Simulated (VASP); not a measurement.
A run of VASP 6.6.1 is set up as follows.

Contents of INCAR:

```
SYSTEM = Te16Pd7
ALGO = Fast ; EDIFF = 1E-6
ENCUT = 520 ; GGA = PE
ISIF = 2 ; ISMEAR = -1
LASPH = .True. ; LCHARG = .False.
LREAL = Auto ; LWAVE = .False.
NBANDS = 100 ; NELM = 80
PREC = Accurate ; SIGMA = 0.1
```

Contents of KPOINTS:

```
k-points
0
Gamma
  2 2 2
  0 0 0
```

File POSCAR:

```
Te16Pd7
1.0
    4.0382821700      6.9945099000      0.0000000000
   -4.0382820000      6.9945098000      0.0000000000
    0.0000000000      0.0000000000     10.2621300000
Pd Te
7 16
Direct
    0.0000256983      0.0000566520     -0.0000534002
   -0.0000044525      0.5000626553      0.0000110114
    0.0001511783      0.4999716466      0.5000241665
    0.5001100217      0.0000057905      0.0000342034
    0.5001251405      0.0000139757      0.5000337162
    0.5000411750      0.5000273287     -0.0000612933
    0.5000940518      0.5001242837      0.5000515488
    0.1627592652      0.1733563527      0.1312270455
    0.3327884774      0.3347705224      0.3660934913
    0.1710767681      0.1743199862      0.6367006655
    0.3418597769      0.3162541006      0.8460966680
    0.1698917749      0.6603666919      0.1293868817
    0.3453353290      0.8257926271      0.3633640385
    0.1513355557      0.6975633886      0.6187918103
    0.3360600779      0.8267241913      0.8687361201
    0.6640805807      0.1734430058      0.1312725526
    0.8487667516      0.3025723908      0.3812187139
    0.6546803530      0.1744489356      0.6367151849
    0.8302006866      0.3397594894      0.8705171344
    0.6581598783      0.6837304332      0.1539281806
    0.8290828306      0.8255481940      0.3632752655
    0.6675781441      0.6652880895      0.6340140887
    0.8373469417      0.8266840267      0.8687066915
```

Potentials or basis: VASP PAW PBE potentials, release 64 (Pd, Te).

Launch:

```bash
$ cat potpaw_PBE.64/Pd/POTCAR potpaw_PBE.64/Te/POTCAR > POTCAR
$ mpirun -np 1 vasp_std > vasp.out
```

Question: Predict the band gap on the k mesh.

Answer: None (metal or under the smearing width).

Question: Estimate the largest force.

Answer: 0.011 eV/Å.

Question: Predict the pressure.

Answer: 2.4 GPa.

Stress tensor (GPa, compression positive):
```
 2.67 -0.15  0.05
-0.15  2.50 -0.03
 0.05 -0.03  2.13
```

Caveat: the k mesh is coarse (spacing up to 0.45 Å⁻¹), so the values aren't converged. Spin-orbit coupling is left out, which matters for the levels of Te.

Run time: the PBE single point behind this (23 atoms in its input) took 8.7 min (wall time) on one MPI rank of AMD EPYC 9R45 (Zen 5). The host was shared, so the time is rough.
